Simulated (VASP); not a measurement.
# A VASP study of CoSi (r2SCAN): structure first, properties next, part 2 of 2

What structure does CoSi take at this level, and what are its properties? The start is a cell from a database of measured crystal structures.

VASP 6.6.1; r2SCAN, spin-polarised from a ferromagnetic start; plane waves and PAW (Co, Si).

Still holding for the runs below: The k-mesh is coarse for a metal.

So far. Step 7 (Field gradients at the nuclei (r2SCAN)): The largest gradient, -24.66 V/Å², sits on Si5 and like sites; the stable nuclei of Si have no quadrupole moment in their ground state, so NMR and NQR don't see it. Step 8 (Volume scan with r2SCAN): The pressure here is 17.93 GPa.

The database entry behind the starting cell differs from later determinations by our own check (0.1 to 0.3 % short, probably kX units), so it need not match the best structure at ambient conditions.

## (9) Volume scan with r2SCAN (run 2)

Input file INCAR:

```
SYSTEM = CoSi
PREC = Accurate
ENCUT = 400
EDIFF = 1E-06
NELM = 100
ISMEAR = 0
SIGMA = 0.05
LREAL = .FALSE.
ALGO = Normal
METAGGA = R2SCAN
LASPH = .TRUE.
NBANDS = 43
ISPIN = 2
MAGMOM = 2 2 2 2 0 0 0 0
LMAXMIX = 4
LORBIT = 11
LWAVE = .FALSE.
LCHARG = .FALSE.
KPAR = 4
ISIF = 2
```

Input file POSCAR:

```
CoSi
1.0
    4.3226999656      0.0000000000      0.0000000000
    0.0000000000      4.3226999656      0.0000000000
    0.0000000000      0.0000000000      4.3226999656
Co Si
4 4
Direct
    0.1457834734      0.1457834734      0.1457834734
    0.3542165266      0.8542165266      0.6457834734
    0.6457834734      0.3542165266      0.8542165266
    0.8542165266      0.6457834734      0.3542165266
    0.8436127165      0.8436127165      0.8436127165
    0.6563872835      0.1563872835      0.3436127165
    0.3436127165      0.6563872835      0.1563872835
    0.1563872835      0.3436127165      0.6563872835
```

Input file KPOINTS:

```
Automatic mesh
0
Gamma
5 5 5
0 0 0
```

The projector-augmented-wave data sets are Co and Si (PBE family, release 64).

Started as:

```console
$ mpirun -np 4 vasp_std
```

Elapsed: 66 s, on 4 MPI ranks of Intel Xeon Platinum 8375C at 2.90GHz (Ice Lake), shared host; peak memory 0.77 GiB.

Numbers from this step:

- free energy (TOTEN): -91.8380 eV
- energy at zero smearing: -91.8376 eV
- Fermi energy: 13.22 eV
- pressure: 11.25 GPa

Force by atom:

```
atom  x (eV/Å)  y (eV/Å)  z (eV/Å)    size
 Co1    0.0556    0.0556    0.0556  0.0963
 Co2   -0.0556   -0.0556    0.0556  0.0963
 Co3    0.0556   -0.0556   -0.0556  0.0963
 Co4   -0.0556    0.0556   -0.0556  0.0963
 Si5    0.0364    0.0364    0.0364  0.0630
 Si6   -0.0364   -0.0364    0.0364  0.0630
 Si7    0.0364   -0.0364   -0.0364  0.0630
 Si8   -0.0364    0.0364   -0.0364  0.0630
```

The pressure falls from 17.93 to 11.25 GPa.

The run ends at a pressure of 11.25 GPa, with forces up to 0.096 eV/Å.

## (10) Volume scan with r2SCAN (run 3)

INCAR is that of step 9.

Edit POSCAR of step 9 so:

```diff
@@ -2,5 +2,5 @@
 1.0
-    4.3226999656      0.0000000000      0.0000000000
-    0.0000000000      4.3226999656      0.0000000000
-    0.0000000000      0.0000000000      4.3226999656
+    4.3525126315      0.0000000000      0.0000000000
+    0.0000000000      4.3525126315      0.0000000000
+    0.0000000000      0.0000000000      4.3525126315
 Co Si
```

KPOINTS is that of step 9.

Started as:

```console
$ mpirun -np 4 vasp_std
```

Run time: 58 s. Hardware: 4 MPI ranks; peak memory 0.77 GiB.

The pressure falls from 11.25 to 5.28 GPa.

The run ends at a pressure of 5.28 GPa, with forces up to 0.046 eV/Å.

## (11) Volume scan with r2SCAN (run 4)

INCAR is that of step 10.

Edit POSCAR of step 10 so:

```diff
@@ -2,5 +2,5 @@
 1.0
-    4.3525126315      0.0000000000      0.0000000000
-    0.0000000000      4.3525126315      0.0000000000
-    0.0000000000      0.0000000000      4.3525126315
+    4.3819223928      0.0000000000      0.0000000000
+    0.0000000000      4.3819223928      0.0000000000
+    0.0000000000      0.0000000000      4.3819223928
 Co Si
```

KPOINTS is that of step 10.

Started as:

```console
$ mpirun -np 4 vasp_std
```

It took 80 s on 4 MPI ranks; peak memory 0.84 GiB; 5.2 min of CPU time.

The pressure falls from 5.28 to -0.07 GPa, so it vanishes between these two volumes.

## (12) Volume scan with r2SCAN (run 5)

INCAR is that of step 11.

Edit POSCAR of step 11 so:

```diff
@@ -2,5 +2,5 @@
 1.0
-    4.3819223928      0.0000000000      0.0000000000
-    0.0000000000      4.3819223928      0.0000000000
-    0.0000000000      0.0000000000      4.3819223928
+    4.4109425921      0.0000000000      0.0000000000
+    0.0000000000      4.4109425921      0.0000000000
+    0.0000000000      0.0000000000      4.4109425921
 Co Si
```

KPOINTS is that of step 11.

Started as:

```console
$ mpirun -np 4 vasp_std
```

Run time: 75 s. Hardware: 4 MPI ranks; peak memory 0.85 GiB; 4.9 min of CPU time.

The pressure falls from -0.07 to -4.85 GPa.

The run ends at a pressure of -4.85 GPa, with forces up to 0.043 eV/Å.

## (13) Volume scan with r2SCAN (run 6)

INCAR is that of step 12.

Edit POSCAR of step 12 so:

```diff
@@ -2,5 +2,5 @@
 1.0
-    4.4109425921      0.0000000000      0.0000000000
-    0.0000000000      4.4109425921      0.0000000000
-    0.0000000000      0.0000000000      4.4109425921
+    4.4395858791      0.0000000000      0.0000000000
+    0.0000000000      4.4395858791      0.0000000000
+    0.0000000000      0.0000000000      4.4395858791
 Co Si
```

KPOINTS is that of step 12.

Started as:

```console
$ mpirun -np 4 vasp_std
```

Wall time 75 s (4 MPI ranks); peak memory 0.85 GiB.

The pressure falls from -4.85 to -9.11 GPa.

The run ends at a pressure of -9.11 GPa, with forces up to 0.083 eV/Å.

## (14) Volume scan with r2SCAN (run 7)

A prediction first. A parabola through the 6 pressures of evenly scaled cells so far, P = -0.08 -253.5 t +604 t² GPa with t = ln(V/V₁) and V₁ the volume at scale 1, gives -12.80 GPa at t = +0.0583.

INCAR is that of step 13.

Edit POSCAR of step 13 so:

```diff
@@ -2,5 +2,5 @@
 1.0
-    4.4395858791      0.0000000000      0.0000000000
-    0.0000000000      4.4395858791      0.0000000000
-    0.0000000000      0.0000000000      4.4395858791
+    4.4678642586      0.0000000000      0.0000000000
+    0.0000000000      4.4678642586      0.0000000000
+    0.0000000000      0.0000000000      4.4678642586
 Co Si
```

KPOINTS is that of step 13.

Started as:

```console
$ mpirun -np 4 vasp_std
```

Elapsed: 84 s, on 4 MPI ranks; peak memory 0.84 GiB; 5.5 min of CPU time.

The pressure falls from -9.11 to -12.92 GPa. The parabola predicted -12.80 GPa, +0.12 GPa off.

## (15) The series together

Times are for 4 MPI ranks of Intel Xeon Platinum 8375C at 2.90GHz (Ice Lake), shared host. The series side by side:

```
no.  volume scale  energy above the lowest point (meV/atom)  pressure (GPa)  time  memory (GiB)
  1          0.94                                     35.23           17.93  59 s          0.79
  2          0.96                                     15.35           11.25  66 s          0.77
  3          0.98                                      3.93           5.282  58 s          0.77
  4             1                                         0        -0.07158  80 s          0.84
  5          1.02                                      2.69          -4.847  75 s          0.85
  6          1.04                                     11.31          -9.108  75 s          0.85
  7          1.06                                     25.28          -12.92  84 s          0.84
```

## (16) Fit for r2SCAN

This step: Birch-Murnaghan fit, r2SCAN; plane waves and PAW (VASP 6.6.1).

No new run; the numbers come from the runs before.

Numbers from this step:

| Quantity | Value |
| --- | --- |
| pressure derivative of the bulk modulus | 4.801 |
| r.m.s. error of the fit | 1.39e-5 eV/atom |
| minimum inside the sampled range | yes |
| bulk modulus | 251.7 GPa |
| equilibrium volume of the fit | 10.53 Å³/atom |

The energy above the fitted minimum by volume:

```
volume (Å³/atom)  energy above the fitted minimum (eV/atom)
           9.886                                     0.0353
          10.097                                     0.0154
          10.307                                    0.00397
          10.517                                     4.0e-5
          10.728                                    0.00273
          10.938                                     0.0114
          11.148                                     0.0253
```

The fitted volume lies +0.15 % from the relaxed one. At a finite cutoff and mesh the minimum of the energy and the zero of the stress don't quite coincide, and the relaxation stops at a threshold. The atoms bear forces along the scan, since they were held; freeing them would lower the modulus.

## (17) Total energy, forces and stress (r2SCAN), changed input

This step: r2SCAN, spin-polarised from a ferromagnetic start; plane waves and PAW (Co, Si) (VASP 6.6.1).

A single point gives energy, forces and stress at these settings. Some settings are moved from the usual, to see what they do.

Edit INCAR of step 14 so:

```diff
@@ -1,3 +1,3 @@
 SYSTEM = CoSi
-PREC = Accurate
+PREC = Single
 ENCUT = 400
```

Edit POSCAR of step 14 so:

```diff
@@ -2,5 +2,5 @@
 1.0
-    4.4678642586      0.0000000000      0.0000000000
-    0.0000000000      4.4678642586      0.0000000000
-    0.0000000000      0.0000000000      4.4678642586
+    4.3819223928      0.0000000000      0.0000000000
+    0.0000000000      4.3819223928      0.0000000000
+    0.0000000000      0.0000000000      4.3819223928
 Co Si
```

Input file KPOINTS:

```
Automatic mesh
0
Gamma
3 3 3
0 0 0
```

Started as:

```console
$ mpirun -np 4 vasp_std
```

It took 39 s on 4 MPI ranks; peak memory 0.56 GiB; 2.5 min of CPU time.

The run converged; its settings lie outside those of the reference runs, so its numbers are set aside.

Against the sound run on this cell (volume scan with r2SCAN) the energy at zero smearing moves by -6.2 meV an atom and the pressure by -0.03 GPa.

Settings moved from the usual: k-mesh = 3×3×3 and PREC = Single.

The mesh holds 4 irreducible points against 11. PREC = Single changes the FFT grids.

## (18) Summary of results

| Quantity | Value |
| --- | --- |
| relaxed volume | 10.52 Å³/atom |
| relaxed conventional cell a, b, c | 4.382, 4.382, 4.382 Å |
| space group after relaxing, within 0.02 Å | P2_13 (No. 198) |
| moment of the cell (8×8×8 mesh) | 0 μB |
| band gap | none, a metal |
| DOS at the Fermi level | 1.06 states/eV/cell |
| largest field gradient Vzz | -24.66 V/Å² on Si5 |
| bulk modulus from the fit | 252 GPa |
| volume from the fit | 10.5 Å³/atom |

What this shows: With r2SCAN, CoSi relaxes to 10.52 Å³/atom in space group P2_13, comes out as a metal, loses the moments it was started with and has a bulk modulus of 252 GPa at fixed shape and positions, an upper bound. Against the listed cell the volume lies -3.7 %. Bands along the symmetry lines (r2SCAN): Of the bands kept, 2 cross the Fermi level on this path. Only the typed magnetic starts were tried, so the magnetic ground state may differ and with it the other results. No search among competing phases was made, and a listed structure need not be the one stable at ambient conditions. All values are for a static lattice at zero temperature.

[Lines on the potential files, build, host, timing and source positions are cut from VASP's logs without a mark.]

[Logs are printed without paths, hosts, clocks, repeated set-up lines and the standing remarks that a program may print on its own settings, such as how far it seeks lower states.]

[Hosts, paths, dates, database ids (printed as entryN), source tags and the programs' standing remarks are cut or masked in the printed files.]

[A measured line is paired with the nearest computed mode of its activity, which favours agreement.]

[In band tables of VASP the shares of atoms and orbitals are scaled to a sum of 1 inside the atoms' spheres.]
